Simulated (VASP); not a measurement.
# LiTaF6 (R-3): formation energy of a point defect, part 2 of 2

How easily does a point defect form in LiTaF6 (R-3)? The host is relaxed first, then a supercell is run with and without the defect. The start is a computed cell from the Materials Project.

VASP 6.6.1, plane waves and PAW; the level of theory is named at each step.

So far. Step 6 (Relaxing the atoms): The run ended after 3 ionic steps, 0.000 eV below its first step, once the forces on the free atoms met EDIFFG = -0.03. Step 6 (Relaxing the atoms): Energy at zero smearing: -3.81519 eV.

**7. The defect cell, spin collinear, charge 0**

This step: PBEsol, spin-polarised, with small moments to start from; plane waves and PAW (Li, Ta, F) (VASP 6.6.1).

System of this step: Li8Ta8F47 (V_F). The cell holds 63 atoms: 8 Li, 8 Ta and 47 F. Its edges and angles: a = 10.990 Å, b = 10.990 Å, c = 10.990 Å, α = 57.7°, β = 57.7°, γ = 57.7°. It derives from LiTaF6 (LiTaF6 (R-3)). Nearest the centre at fractional (0.378, 0.577, 0.665): Ta12 at 1.86 Å, Li4 at 2.03 Å, F25 at 2.67 Å, F57 at 2.69 Å, F29 at 2.70 Å, F49 at 2.72 Å, F38 at 2.80 Å, F39 at 2.81 Å.

Atoms within 3.3 Å of the defect's centre start slightly displaced, with symmetry off, so that a distortion can develop. The atoms relax at the host's fixed cell.

Contents of INCAR:

```
SYSTEM = Li8Ta8F47
PREC = Normal
ENCUT = 400
EDIFF = 1E-05
NELM = 120
ISMEAR = 0
SIGMA = 0.05
LREAL = Auto
ALGO = Fast
GGA = PS
NBANDS = 232
ISPIN = 2
MAGMOM = 0 0 0 0.6 0 0 0 0 0 0 0 0.6 0 0 0 0 0 0 0 0 0 0 0 0 0.6 0 0 0 0 0 0 0 0 0 0 0 0 0 0 0 0 0 0 0 0 0 0 0 0.6 0 0 0 0 0 0 0 0 0 0 0 0 0 0
LASPH = .TRUE.
LMAXMIX = 4
LORBIT = 11
LWAVE = True
LCHARG = .TRUE.
KPAR = 4
IBRION = 2
NSW = 50
ISIF = 2
EDIFFG = -0.03
POTIM = 0.4
MAXMIX = 40
ISYM = 0
```

Contents of POSCAR:

```
Li8Ta8F47
1.0
    5.2986956418      3.0592032660      9.1288751456
   -5.2986955318      3.0592034568      9.1288751456
   -0.0000001102     -6.1184065160      9.1288751450
Li Ta F
8 8 47
Direct
    0.2500000000      0.2500000000      0.2500000000
    0.2500000000      0.2500000000      0.7500000000
    0.2500000000      0.7500000000      0.2500000000
    0.2538280600      0.7481438600      0.7540157100
    0.7500000000      0.2500000000      0.2500000000
    0.7500000000      0.2500000000      0.7500000000
    0.7500000000      0.7500000000      0.2500000000
    0.7500000000      0.7500000000      0.7500000000
    0.5000000000      0.0000000000      0.0000000000
    0.5000000000      0.0000000000      0.5000000000
    0.5000000000      0.5000000000      0.0000000000
    0.4962050800      0.5036810600      0.5031867000
    0.0000000000      0.0000000000      0.0000000000
    0.0000000000      0.0000000000      0.5000000000
    0.0000000000      0.5000000000      0.0000000000
    0.0000000000      0.5000000000      0.5000000000
    0.3345334500      0.1219489300      0.4227616300
    0.1219489300      0.4227616300      0.3345334500
    0.4227616300      0.3345334500      0.1219489300
    0.1654665500      0.3780510700      0.0772383700
    0.3780510700      0.0772383700      0.1654665500
    0.0772383700      0.1654665500      0.3780510700
    0.3345334500      0.1219489300      0.9227616300
    0.1242201300      0.4219706800      0.8342210600
    0.4215576600      0.3370313100      0.6232314000
    0.1654665500      0.3780510700      0.5772383700
    0.3780510700      0.0772383700      0.6654665500
    0.0772383700      0.1654665500      0.8780510700
    0.3320029300      0.6267128100      0.4219409300
    0.1219489300      0.9227616300      0.3345334500
    0.4227616300      0.8345334500      0.1219489300
    0.1654665500      0.8780510700      0.0772383700
    0.3780510700      0.5772383700      0.1654665500
    0.0772383700      0.6654665500      0.3780510700
    0.3381515700      0.6252893100      0.9164226600
    0.1219489300      0.9227616300      0.8345334500
    0.4208116400      0.8398174000      0.6205248500
    0.1697482500      0.8750032700      0.5815553400
    0.0785239600      0.6683792500      0.8724305200
    0.8345334500      0.1219489300      0.4227616300
    0.6219489300      0.4227616300      0.3345334500
    0.9227616300      0.3345334500      0.1219489300
    0.6654665500      0.3780510700      0.0772383700
    0.8780510700      0.0772383700      0.1654665500
    0.5772383700      0.1654665500      0.3780510700
    0.8345334500      0.1219489300      0.9227616300
    0.6177209300      0.4265888600      0.8330658100
    0.9227616300      0.3345334500      0.6219489300
    0.6686281000      0.3791819100      0.5729002500
    0.8780510700      0.0772383700      0.6654665500
    0.5772383700      0.1654665500      0.8780510700
    0.8345334500      0.6219489300      0.4227616300
    0.6219489300      0.9227616300      0.3345334500
    0.9227616300      0.8345334500      0.1219489300
    0.6654665500      0.8780510700      0.0772383700
    0.8780510700      0.5772383700      0.1654665500
    0.5773418200      0.6685707800      0.3808128300
    0.8345334500      0.6219489300      0.9227616300
    0.6219489300      0.9227616300      0.8345334500
    0.9227616300      0.8345334500      0.6219489300
    0.6654665500      0.8780510700      0.5772383700
    0.8780510700      0.5772383700      0.6654665500
    0.5772383700      0.6654665500      0.8780510700
```

Contents of KPOINTS:

```
Automatic mesh
0
Gamma
2 2 2
0 0 0
```

PAW data sets: Li, Ta and F (PBE family, release 64).

Launch:

```bash
> mpirun -np 4 vasp_std
```

It took 51 min on 4 MPI ranks of AMD EPYC 7R43, shared host.

Relaxation path:

| step | energy less that of the first step (eV) | largest force (eV/Å) |
| --- | --- | --- |
| 1 | 0.0000 | 1.1187 |
| 2 | -0.0828 | 1.1126 |
| 3 | -0.1005 | 0.6155 |
| 4 | -0.1429 | 0.5878 |
| 5 | -0.1432 | 0.5915 |

The atoms that moved most (Å):

```csv
atom,dx,dy,dz,length
Ta12,0.021,0.042,-0.018,0.051
F38,-0.035,0.011,-0.033,0.049
F29,0.010,-0.020,0.030,0.038
F37,0.013,-0.023,-0.020,0.034
F57,-0.011,-0.030,-0.007,0.033
F41,0.029,0.003,-0.013,0.032
F49,-0.029,-0.007,-0.006,0.031
F39,0.016,-0.019,-0.007,0.026
```

The run met its time limit with a largest force of 0.59 eV/Å at its last finished step, so it is continued.

**8. Going on with the relaxation, spin collinear, charge 0**

The relaxation goes on from where it stopped.

Edit INCAR of step 7 so:

```diff
@@ -23,3 +23,3 @@
 EDIFFG = -0.03
-POTIM = 0.4
+POTIM = 0.25
 MAXMIX = 40
```

Contents of POSCAR:

```
Li8Ta8F47
1.0
    5.2986956418      3.0592032660      9.1288751456
   -5.2986955318      3.0592034568      9.1288751456
   -0.0000001102     -6.1184065160      9.1288751450
Li Ta F
8 8 47
Direct
    0.2499761886      0.2499103891      0.2500947666
    0.2500906367      0.2499758929      0.7499955094
    0.2498341050      0.7502601120      0.2497711307
    0.2522532154      0.7500327467      0.7535599262
    0.7498794996      0.2503608169      0.2504078432
    0.7497222543      0.2503366325      0.7496756903
    0.7501177953      0.7500960693      0.2499939144
    0.7499228476      0.7500774067      0.7499458234
    0.4999048056      0.0005741132      0.9994741139
    0.5001025643      0.0005703135      0.4999124573
    0.5003542455      0.5003189527      0.9993994101
    0.4998423810      0.5033461319      0.4979265284
    0.9999124068      0.0003142330      0.0000647226
    0.0014695007      0.9990406727      0.5008415847
    0.0004519950      0.4999994926      0.9994236026
    0.9998929119      0.4998697742      0.5001645896
    0.3345907446      0.1223560744      0.4221745025
    0.1219541893      0.4226049670      0.3345348215
    0.4222975601      0.3351278485      0.1215994079
    0.1652938020      0.3786632916      0.0772054190
    0.3780742698      0.0774193617      0.1654226940
    0.0776580695      0.1649968673      0.3782762306
    0.3347273015      0.1217469684      0.9226651773
    0.1234889998      0.4222817085      0.8347763228
    0.4208205437      0.3393781739      0.6230747267
    0.1653558624      0.3781674175      0.5773732488
    0.3782049241      0.0777990651      0.6652574233
    0.0773525345      0.1653597066      0.8781381917
    0.3329620331      0.6258196365      0.4252071387
    0.1221339658      0.9224411131      0.3350020029
    0.4225356312      0.8344580430      0.1220273901
    0.1654050464      0.8780389917      0.0774077373
    0.3773677575      0.5778272454      0.1656780617
    0.0774922775      0.6654053080      0.3780774291
    0.3376853784      0.6242900063      0.9174129775
    0.1218892798      0.9225523173      0.8347835013
    0.4200666048      0.8365475962      0.6223128948
    0.1658234589      0.8776992669      0.5791690466
    0.0787806911      0.6655468042      0.8742754759
    0.8367807812      0.1202105582      0.4236338857
    0.6243746455      0.4197693428      0.3337142701
    0.9232332528      0.3356519791      0.1208379221
    0.6656488843      0.3780481001      0.0769402070
    0.8781034203      0.0773822123      0.1653289771
    0.5779421315      0.1668319184      0.3770421401
    0.8344888000      0.1220688796      0.9225369354
    0.6187766238      0.4253203305      0.8329067112
    0.9225491099      0.3346134670      0.6220112717
    0.6652491266      0.3813537263      0.5734119321
    0.8782032429      0.0772962512      0.6654854904
    0.5774324256      0.1652784534      0.8781681793
    0.8347024655      0.6219752277      0.4225084489
    0.6220381974      0.9225908204      0.3344908133
    0.9225951501      0.8345289781      0.1219138169
    0.6655008076      0.8778995110      0.0775696764
    0.8784445156      0.5777127540      0.1649202658
    0.5744219652      0.6676413572      0.3838607827
    0.8346394526      0.6219270090      0.9224121337
    0.6219213146      0.9225387992      0.8346630089
    0.9229615461      0.8344775964      0.6219197780
    0.6652636770      0.8781033218      0.5773660725
    0.8781169047      0.5774072218      0.6653961602
    0.5777144798      0.6653695256      0.8782322955
```

KPOINTS is that of step 7.

Launch:

```bash
> mpirun -np 4 vasp_std
```

It took 51 min on 4 MPI ranks.

The run was stopped at its time limit, so it gives no result of its own.

**9. The defect cell, charge -1**

This step: PBEsol; plane waves and PAW (Li, Ta, F) (VASP 6.6.1).

This cell carries charge -1, set by NELECT and balanced by a uniform background.

Contents of INCAR:

```
SYSTEM = Li8Ta8F47
PREC = Normal
ENCUT = 400
EDIFF = 1E-05
NELM = 120
ISMEAR = 0
SIGMA = 0.05
LREAL = Auto
ALGO = Fast
GGA = PS
NELECT = 378
NBANDS = 236
LASPH = .TRUE.
LORBIT = 11
LWAVE = True
LCHARG = .FALSE.
KPAR = 4
IBRION = 2
NSW = 50
ISIF = 2
EDIFFG = -0.03
POTIM = 0.4
MAXMIX = 40
ISYM = 0
```

Contents of POSCAR:

```
Li8Ta8F47
1.0
    5.2986956418      3.0592032660      9.1288751456
   -5.2986955318      3.0592034568      9.1288751456
   -0.0000001102     -6.1184065160      9.1288751450
Li Ta F
8 8 47
Direct
    0.2500000000      0.2500000000      0.2500000000
    0.2500000000      0.2500000000      0.7500000000
    0.2500000000      0.7500000000      0.2500000000
    0.2538280600      0.7481438600      0.7540157100
    0.7500000000      0.2500000000      0.2500000000
    0.7500000000      0.2500000000      0.7500000000
    0.7500000000      0.7500000000      0.2500000000
    0.7500000000      0.7500000000      0.7500000000
    0.5000000000      0.0000000000      0.0000000000
    0.5000000000      0.0000000000      0.5000000000
    0.5000000000      0.5000000000      0.0000000000
    0.4962050800      0.5036810600      0.5031867000
    0.0000000000      0.0000000000      0.0000000000
    0.0000000000      0.0000000000      0.5000000000
    0.0000000000      0.5000000000      0.0000000000
    0.0000000000      0.5000000000      0.5000000000
    0.3345334500      0.1219489300      0.4227616300
    0.1219489300      0.4227616300      0.3345334500
    0.4227616300      0.3345334500      0.1219489300
    0.1654665500      0.3780510700      0.0772383700
    0.3780510700      0.0772383700      0.1654665500
    0.0772383700      0.1654665500      0.3780510700
    0.3345334500      0.1219489300      0.9227616300
    0.1242201300      0.4219706800      0.8342210600
    0.4215576600      0.3370313100      0.6232314000
    0.1654665500      0.3780510700      0.5772383700
    0.3780510700      0.0772383700      0.6654665500
    0.0772383700      0.1654665500      0.8780510700
    0.3320029300      0.6267128100      0.4219409300
    0.1219489300      0.9227616300      0.3345334500
    0.4227616300      0.8345334500      0.1219489300
    0.1654665500      0.8780510700      0.0772383700
    0.3780510700      0.5772383700      0.1654665500
    0.0772383700      0.6654665500      0.3780510700
    0.3381515700      0.6252893100      0.9164226600
    0.1219489300      0.9227616300      0.8345334500
    0.4208116400      0.8398174000      0.6205248500
    0.1697482500      0.8750032700      0.5815553400
    0.0785239600      0.6683792500      0.8724305200
    0.8345334500      0.1219489300      0.4227616300
    0.6219489300      0.4227616300      0.3345334500
    0.9227616300      0.3345334500      0.1219489300
    0.6654665500      0.3780510700      0.0772383700
    0.8780510700      0.0772383700      0.1654665500
    0.5772383700      0.1654665500      0.3780510700
    0.8345334500      0.1219489300      0.9227616300
    0.6177209300      0.4265888600      0.8330658100
    0.9227616300      0.3345334500      0.6219489300
    0.6686281000      0.3791819100      0.5729002500
    0.8780510700      0.0772383700      0.6654665500
    0.5772383700      0.1654665500      0.8780510700
    0.8345334500      0.6219489300      0.4227616300
    0.6219489300      0.9227616300      0.3345334500
    0.9227616300      0.8345334500      0.1219489300
    0.6654665500      0.8780510700      0.0772383700
    0.8780510700      0.5772383700      0.1654665500
    0.5773418200      0.6685707800      0.3808128300
    0.8345334500      0.6219489300      0.9227616300
    0.6219489300      0.9227616300      0.8345334500
    0.9227616300      0.8345334500      0.6219489300
    0.6654665500      0.8780510700      0.5772383700
    0.8780510700      0.5772383700      0.6654665500
    0.5772383700      0.6654665500      0.8780510700
```

KPOINTS is that of step 8.

Launch:

```bash
> mpirun -np 4 vasp_std
```

Wall time 51 min (4 MPI ranks); peak memory 4 GiB.

The stop cut the electronic loop of the last step short, so that step is set aside; the step before it may be unsound too where the loop had begun to diverge.

The run met its time limit with a largest force of 0.72 eV/Å at its last finished step, so it is continued.

**10. Going on with the relaxation, charge -1**

This cell carries charge -1, set by NELECT and balanced by a uniform background.

Edit INCAR of step 9 so:

```diff
@@ -21,3 +21,3 @@
 EDIFFG = -0.03
-POTIM = 0.4
+POTIM = 0.25
 MAXMIX = 40
```

Contents of POSCAR:

```
Li8Ta8F47
1.0
    5.2986956418      3.0592032660      9.1288751456
   -5.2986955318      3.0592034568      9.1288751456
   -0.0000001102     -6.1184065160      9.1288751450
Li Ta F
8 8 47
Direct
    0.2494087780      0.2504210259      0.2498088653
    0.2523749762      0.2521709394      0.7483720539
    0.2506765289      0.7494515578      0.2499415069
    0.2444116564      0.7591037341      0.7512282320
    0.7494830391      0.2514329396      0.2519437328
    0.7466447406      0.2538761634      0.7471802756
    0.7505249233      0.7500838014      0.2499403552
    0.7503644745      0.7500267853      0.7497293395
    0.5000953500      0.0006531370      0.9993429706
    0.4992880330      0.9997547600      0.5004401171
    0.5009342568      0.5005612472      0.9987198196
    0.5090194807      0.5027696536      0.4831341320
    0.9989470578      0.0011104058      0.0006844003
    0.0004673680      0.9993664122      0.5005560773
    0.9998711022      0.4994726695      0.0001092492
    0.0000946949      0.4998757037      0.5000780289
    0.3356401844      0.1227656650      0.4200666081
    0.1216861679      0.4214802185      0.3349979059
    0.4198804065      0.3380672429      0.1202953724
    0.1644309030      0.3807805544      0.0784713613
    0.3784635986      0.0784307973      0.1650049179
    0.0807699059      0.1634905851      0.3776928507
    0.3346165571      0.1216922958      0.9217760775
    0.1230236604      0.4242004294      0.8328201812
    0.4169860297      0.3425973797      0.6229352473
    0.1651629981      0.3783375534      0.5782158515
    0.3792894886      0.0806438619      0.6638938802
    0.0782177710      0.1655249039      0.8782639630
    0.3271041521      0.6303894049      0.4329087541
    0.1247808668      0.9208487313      0.3352495045
    0.4221584028      0.8343921191      0.1219239894
    0.1646596101      0.8787354513      0.0781702999
    0.3775006618      0.5785999781      0.1653245409
    0.0784213981      0.6652382626      0.3787143192
    0.3372015070      0.6182074013      0.9174618650
    0.1212360469      0.9220294087      0.8350607446
    0.4206195242      0.8331154099      0.6222125607
    0.1671810842      0.8751104113      0.5791970202
    0.0884996260      0.6590178446      0.8732172907
    0.8352379378      0.1219168239      0.4216982216
    0.6321495497      0.4018456882      0.3324066185
    0.9209853991      0.3340916279      0.1224609458
    0.6665143166      0.3781551802      0.0771303027
    0.8780017674      0.0781064968      0.1661765502
    0.5769978610      0.1645217939      0.3796142063
    0.8347031394      0.1220942882      0.9214717232
    0.6196178314      0.4225972134      0.8333886774
    0.9216652105      0.3346204877      0.6220937450
    0.6632710907      0.3835899501      0.5793082403
    0.8780093262      0.0772862359      0.6665071468
    0.5785091809      0.1652668387      0.8781972900
    0.8350890347      0.6221658829      0.4212811319
    0.6219356027      0.9213534264      0.3348735886
    0.9218379681      0.8351025042      0.1213003977
    0.6647044241      0.8772766153      0.0794601318
    0.8777958887      0.5799107520      0.1654903424
    0.5661328695      0.6763086929      0.3911537967
    0.8355525818      0.6217937371      0.9203963463
    0.6220052277      0.9213634013      0.8347809901
    0.9233819653      0.8329504013      0.6238100453
    0.6643006096      0.8779041038      0.5783834950
    0.8781997434      0.5786351606      0.6650791453
    0.5800556620      0.6649247211      0.8782272684
```

KPOINTS is that of step 9.

Launch:

```bash
> mpirun -np 4 vasp_std
```

Wall time 40 min (4 MPI ranks).

The run was stopped at its time limit, so it gives no result of its own.

**11. Outcome**

```yaml
result: none
```

The session ends without its result: «relax the defect» met its time limit; «relax the defect» at charge -1 met its time limit.

[Lines on the potential files, build, host, timing and source positions are cut from VASP's logs without a mark.]

[Logs are printed without paths, hosts, clocks, repeated set-up lines and the standing remarks that a program may print on its own settings, such as how far it seeks lower states.]

[Hosts, paths, dates, database ids (printed as entryN), source tags and the programs' standing remarks are cut or masked in the printed files.]

[In band tables of VASP the shares of atoms and orbitals are scaled to a sum of 1 inside the atoms' spheres.]

[Runs that stopped without an error message from VASP are left out.]
